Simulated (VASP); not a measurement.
# TeRh: the relaxed cell at several levels of theory, part 2 of 2

Which functional gives which lattice for TeRh? The starting structure is a measured crystal structure from the Crystallography Open Database. The first relaxation on each setting starts from this cell expanded by 3 % in volume.

VASP 6.6.1.

Results so far: PBEsol 19.48 Å³ an atom; LDA 19.11 Å³ an atom; PBE 20.31 Å³ an atom.

## (5) Relaxation with PBEsol + D3(BJ)

Level of this step: PBEsol with D3(BJ), no spin polarisation; plane waves and PAW (Te, Rh_pv) (VASP).

D3 with Becke-Johnson damping keeps a finite attraction at short range. This run starts from the cell of an earlier relaxation, which isn't shown; the restart sets up the plane waves anew.

Input file INCAR:

```
SYSTEM = TeRh
PREC = Accurate
ENCUT = 450
EDIFF = 1E-06
NELM = 100
ISMEAR = 1
SIGMA = 0.15
LREAL = .FALSE.
ALGO = Normal
GGA = PS
IVDW = 12
NBANDS = 27
LASPH = .TRUE.
LORBIT = 11
LWAVE = .FALSE.
LCHARG = .FALSE.
KPAR = 8
IBRION = 2
NSW = 50
ISIF = 3
EDIFFG = -0.006
```

Input file POSCAR:

```
TeRh
1.0
    3.9657770865      0.0000000000      0.0000000000
   -1.9828885432      3.4344637026      0.0000000000
    0.0000000000      0.0000000000      5.5409707071
Te Rh
2 2
Direct
    0.6666666667      0.3333333333      0.7500000000
    0.3333333333      0.6666666667      0.2500000000
    0.0000000000      0.0000000000      0.5000000000
    0.0000000000      0.0000000000      0.0000000000
```

Input file KPOINTS:

```
Automatic mesh
0
Gamma
12 12 6
0 0 0
```

The projector-augmented-wave data sets are Te and Rh_pv (PBE family, release 64).

The run is started by

```bash
$ mpirun -np 8 vasp_std
```

What it wrote:

```text
[banner, memory and clock lines left out]
running    8 mpi-ranks, on    1 nodes
[...]
[... a notice as in an earlier step ...]

 [... a notice as in an earlier step ...]

 LDA part: xc-table for (Slater+PW92), standard interpolation
 POSCAR, INCAR and KPOINTS ok, starting setup
[...]
entering main loop
       N       E                     dE             d eps       ncg     rms          rms(c)
DAV:   1     0.344105576044E+03    0.34411E+03   -0.21951E+04  4736   0.136E+03
DAV:   2    -0.115359538178E+02   -0.35564E+03   -0.34843E+03  4617   0.385E+02
DAV:   3    -0.247744431630E+02   -0.13238E+02   -0.12997E+02  4819   0.735E+01
DAV:   4    -0.249756903717E+02   -0.20125E+00   -0.20084E+00  4580   0.889E+00
[...]
DAV:  14    -0.246049051055E+02    0.65135E-04   -0.62357E-05  4385   0.531E-02    0.670E-02
DAV:  15    -0.246048787678E+02    0.26338E-04   -0.67804E-05  4510   0.559E-02    0.908E-03
DAV:  16    -0.246048788628E+02   -0.94985E-07   -0.68752E-06  4464   0.151E-02
   1 F= -.26927489E+02 E0= -.26925718E+02  d E =-.269275E+02
[...]
reached required accuracy - stopping structural energy minimisation
```

Run time: 24 s. Hardware: 8 MPI ranks of Intel Xeon Platinum 8259CL at 2.50GHz (Skylake/Cascade Lake), shared host; peak memory 2.1 GiB.

From OUTCAR (step 5):

```text
 Edisp (eV)   -2.32261

  Total      -0.00544    -0.00544    -0.00678    -0.00000     0.00000    -0.00000
  in kB      -0.11549    -0.11549    -0.14394    -0.00000     0.00000    -0.00000
  external pressure =       -0.12 kB  Pullay stress =        0.00 kB

 POSITION                                       TOTAL-FORCE (eV/Angst)
 -----------------------------------------------------------------------------------
      1.98289      1.14482      4.15573         0.000000     -0.000000      0.000000
     -0.00000      2.28964      1.38524        -0.000000      0.000000      0.000000
      0.00000      0.00000      2.77049        -0.000000      0.000000      0.000000
      0.00000      0.00000      0.00000        -0.000000      0.000000      0.000000
 -----------------------------------------------------------------------------------
    total drift:                               -0.000000      0.000000      0.000000

  FREE ENERGIE OF THE ION-ELECTRON SYSTEM (eV)
  ---------------------------------------------------
  free  energy   TOTEN  =       -26.9274889147 eV

  energy  without entropy=      -26.9221747380  energy(sigma->0) =      -26.92571752

[... 2 parts as in an earlier step ...]

[... 2 further parts left out ...]
[key lines of the parts left out:]
E-fermi :  11.0189
```

With PBEsol + D3(BJ) the relaxed cell holds 18.867 Å³ an atom, -3.29 % against the measured cell, with a = 3.966 Å and c = 5.541 Å. That is -3.13 % from PBEsol.

## (6) Relaxation with r2SCAN

r2SCAN adds the kinetic-energy density, costs more than a GGA and is run with LASPH.

INCAR, as its differences from that of step 5:

```diff
@@ -9,6 +9,5 @@
 ALGO = Normal
-GGA = PS
-IVDW = 12
+METAGGA = R2SCAN
+LASPH = .TRUE.
 NBANDS = 27
-LASPH = .TRUE.
 LORBIT = 11
```

Input file POSCAR:

```
TeRh
1.0
    4.0295075199      0.0000000000      0.0000000000
   -2.0147537599      3.4896558769      0.0000000000
    0.0000000000      0.0000000000      5.7160432487
Te Rh
2 2
Direct
    0.6666666667      0.3333333333      0.7500000000
    0.3333333333      0.6666666667      0.2500000000
    0.0000000000      0.0000000000      0.5000000000
    0.0000000000      0.0000000000      0.0000000000
```

KPOINTS is that of step 5.

The run is started by

```bash
$ mpirun -np 8 vasp_std
```

What it wrote:

```text
[banner, memory and clock lines left out]
running    8 mpi-ranks, on    1 nodes
[...]
[... a notice as in an earlier step ...]

 [... a notice as in an earlier step ...]

 LDA part: xc-table for (None), standard interpolation
 POSCAR, INCAR and KPOINTS ok, starting setup
[...]
entering main loop
       N       E                     dE             d eps       ncg     rms          rms(c)
DAV:   1     0.260715877324E+03    0.26072E+03   -0.22519E+04  4736   0.139E+03
DAV:   2    -0.974168241475E+02   -0.35813E+03   -0.35050E+03  4634   0.388E+02
DAV:   3    -0.110919125913E+03   -0.13502E+02   -0.13253E+02  4842   0.745E+01
DAV:   4    -0.111139642703E+03   -0.22052E+00   -0.21958E+00  4583   0.918E+00
[...]
DAV:  12    -0.100489063346E+03    0.51388E-04   -0.14099E-04  4410   0.103E-01    0.103E-02
DAV:  13    -0.100489063829E+03   -0.48313E-06   -0.11006E-05  4530   0.180E-02    0.780E-03
DAV:  14    -0.100489064260E+03   -0.43078E-06   -0.14405E-07  2322   0.250E-03
   1 F= -.10048906E+03 E0= -.10048742E+03  d E =-.100489E+03
[... from here on, the cycles between the ionic steps are left out ...]
   2 F= -.10048807E+03 E0= -.10048657E+03  d E =0.997250E-03
   3 F= -.10049008E+03 E0= -.10048850E+03  d E =-.101648E-02
   4 F= -.10049008E+03 E0= -.10048850E+03  d E =-.101680E-02
   5 F= -.10049005E+03 E0= -.10048846E+03  d E =-.990686E-03
   6 F= -.10049008E+03 E0= -.10048849E+03  d E =-.101440E-02
   7 F= -.10049009E+03 E0= -.10048849E+03  d E =-.136771E-04
   8 F= -.10049010E+03 E0= -.10048848E+03  d E =-.172557E-04
[...]
reached required accuracy - stopping structural energy minimisation
```

It took 5.1 min on 8 MPI ranks; peak memory 2.1 GiB; 33 min of CPU time.

From OUTCAR (step 6):

```text
  Total       -0.0148376     -0.0148376     -0.0030248     -0.0000000      0.0000000     -0.0000000
  in kB       -0.2973121     -0.2973121     -0.0606096     -0.0000000      0.0000000     -0.0000000
  external PRESSURE =      -0.2184113 kB  Pullay stress =       0.0000000 kB

 POSITION                                       TOTAL-FORCE (eV/Angst)
 -----------------------------------------------------------------------------------
      2.01233      1.16182      4.27498         0.000000     -0.000000      0.000000
     -0.00000      2.32364      1.42499        -0.000000      0.000000     -0.000000
     -0.00000     -0.00000      2.84999        -0.000000      0.000000      0.000000
      0.00000     -0.00000      0.00000        -0.000000      0.000000      0.000000
 -----------------------------------------------------------------------------------
    total drift:                               -0.000000      0.000000      0.000000

  FREE ENERGIE OF THE ION-ELECTRON SYSTEM (eV)
  ---------------------------------------------------
  free  energy   TOTEN  =      -100.4900959160 eV

  energy  without entropy=     -100.4852607667  energy(sigma->0) =     -100.48848420

[... 2 parts as in an earlier step ...]

[... 2 further parts left out ...]
[key lines of the parts left out:]
E-fermi :  10.1419
```

With r2SCAN the relaxed cell holds 19.989 Å³ an atom, +2.46 % against the measured cell, with a = 4.025 Å and c = 5.700 Å. That is +2.63 % from PBEsol.

## (7) Relaxation with r2SCAN + rVV10

rVV10 adds a nonlocal correlation energy for dispersion.

INCAR, as its differences from that of step 6:

```diff
@@ -10,2 +10,6 @@
 METAGGA = R2SCAN
+LUSE_VDW = .TRUE.
+IVDW_NL = 2
+BPARAM = 11.95
+CPARAM = 0.0093
 LASPH = .TRUE.
```

POSCAR is that of step 6.

KPOINTS is that of step 6.

The run is started by

```bash
$ mpirun -np 8 vasp_std
```

What it wrote:

```text
[banner, memory and clock lines left out]
running    8 mpi-ranks, on    1 nodes
[...]
[... a notice as in an earlier step ...]

|                                                                             |
|               ----> ADVICE to this user running VASP <----                  |
|                                                                             |
|     You have switched on vdW-DFT.                                           |
|     This routine was written and supplied by Jiri Klimes. We recommend      |
|     that you carefully read and cite the following publications:            |
|       J. Klimes, D.R. Bowler, A. Michelides                                 |
|          J. Phys.: Cond Matt. 22 022201 (2010)                              |
|       J. Klimes, D.R. Bowler, A. Michelides                                 |
|          Phys. Rev. B. 83, 195131 (2011)                                    |
|     and references therein.                                                 |
[...]
Total rVV10 correction in eV:      0.9329332    50.2306218
Total rVV10 correction in eV:      0.9329332    50.2306218
Total rVV10 correction in eV:      0.9329332    50.2306218
Total rVV10 correction in eV:      0.9329332    50.2306218
Total rVV10 correction in eV:      0.9329332    50.2306218
Total rVV10 correction in eV:      0.9329332    50.2306218
Total rVV10 correction in eV:      0.9329332    50.2306218
Total rVV10 correction in eV:      0.9329332    50.2306218
   1 F= -.99555101E+02 E0= -.99553460E+02  d E =-.995551E+02
[... from here on, the cycles between the ionic steps are left out ...]
   2 F= -.99546442E+02 E0= -.99545245E+02  d E =0.865884E-02
   3 F= -.99562300E+02 E0= -.99560828E+02  d E =-.719909E-02
   4 F= -.99562298E+02 E0= -.99560830E+02  d E =-.719732E-02
   5 F= -.99558309E+02 E0= -.99556974E+02  d E =-.320830E-02
   6 F= -.99562290E+02 E0= -.99560826E+02  d E =-.718911E-02
   7 F= -.99562305E+02 E0= -.99560810E+02  d E =-.149774E-04
   8 F= -.99562317E+02 E0= -.99560835E+02  d E =-.272479E-04
   9 F= -.99562317E+02 E0= -.99560833E+02  d E =-.272020E-04
  10 F= -.99562313E+02 E0= -.99560824E+02  d E =-.232016E-04
  11 F= -.99562333E+02 E0= -.99560833E+02  d E =-.197067E-04
  12 F= -.99562335E+02 E0= -.99560832E+02  d E =-.212541E-04
[...]
reached required accuracy - stopping structural energy minimisation
```

It took 18 min on 8 MPI ranks; peak memory 3.1 GiB.

Parts of OUTCAR (step 7):

```text
  Total       -0.0202344     -0.0202344     -0.0142487     -0.0000000      0.0000000     -0.0000000
  in kB       -0.4090740     -0.4090740     -0.2880632     -0.0000000      0.0000000     -0.0000000
  external PRESSURE =      -0.3687370 kB  Pullay stress =       0.0000000 kB

 POSITION                                       TOTAL-FORCE (eV/Angst)
 -----------------------------------------------------------------------------------
      2.00672      1.15858      4.26083         0.000000      0.000000      0.000000
     -0.00000      2.31717      1.42028        -0.000000      0.000000      0.000000
     -0.00000     -0.00000      2.84055         0.000000     -0.000000      0.000000
      0.00000      0.00000     -0.00000        -0.000000     -0.000000      0.000000
 -----------------------------------------------------------------------------------
    total drift:                               -0.000000      0.000000      0.000000

  FREE ENERGIE OF THE ION-ELECTRON SYSTEM (eV)
  ---------------------------------------------------
  free  energy   TOTEN  =       -99.5623346561 eV

  energy  without entropy=      -99.5578253691  energy(sigma->0) =      -99.56083156

[... 2 parts as in an earlier step ...]

[... 2 further parts left out ...]
[key lines of the parts left out:]
E-fermi :  10.2819
```

Logs of long relaxations may skip ionic steps without a mark.

With r2SCAN + rVV10 the relaxed cell holds 19.812 Å³ an atom, +1.56 % against the measured cell, with a = 4.013 Å and c = 5.681 Å. That is +1.72 % from PBEsol.

## (8) All runs side by side

| level | volume (Å³/atom) | against the measured cell (%) | a (Å) | c (Å) | pressure left (GPa) | core minutes |
| --- | --- | --- | --- | --- | --- | --- |
| PBEsol | 19.478 | -0.16 | 4.0101 | 5.5944 | 0.02 | 14.0 |
| LDA | 19.111 | -2.04 | 3.9846 | 5.5596 | 0.01 | 20.0 |
| PBE | 20.312 | 4.11 | 4.0622 | 5.6852 | 0.02 | 10.1 |
| PBEsol + D3(BJ) | 18.867 | -3.29 | 3.9658 | 5.541 | -0.01 | 20.9 |
| r2SCAN | 19.989 | 2.46 | 4.0247 | 5.7 | -0.02 | 40.7 |
| r2SCAN + rVV10 | 19.812 | 1.56 | 4.0134 | 5.6811 | -0.04 | 147.0 |

Core minutes are wall time times ranks, summed over the relaxations behind a row (those for a bulk modulus apart), on shared hosts.

## (9) What came out

```yaml
volume_pbesol: 19.48 Å³/atom
volume_lda: 19.11 Å³/atom
volume_pbe: 20.31 Å³/atom
volume_pbesol_d3_bj: 18.87 Å³/atom
volume_r2scan: 19.99 Å³/atom
volume_r2scan_rvv10: 19.81 Å³/atom
```

What this shows: Across 6 levels the volume of TeRh spans 7.7 %, from 18.87 Å³ an atom (PBEsol + D3(BJ)) to 20.31 Å³ (PBE). Against the measured volume of the starting structure, PBEsol comes nearest (-0.2 %) and PBE lies farthest (+4.1 %). The measured cell holds zero-point expansion and, unless it was taken cold, thermal expansion, which the runs lack, so small differences decide nothing. Adding D3(BJ) to PBEsol changes the volume by -3.1 %. Adding rVV10 to r2SCAN changes the volume by -0.9 %. All runs keep the symmetry of the start, so they can't find a distortion of lower symmetry. Further runs on this material are not shown.

[Lines on the potential files, build, host, timing and source positions are cut from VASP's logs without a mark.]

[Logs are printed without paths, hosts, clocks, repeated set-up lines and the standing remarks that a program may print on its own settings, such as how far it seeks lower states.]

[Hosts, paths, dates, database ids (printed as entryN), source tags and the programs' standing remarks are cut or masked in the printed files.]
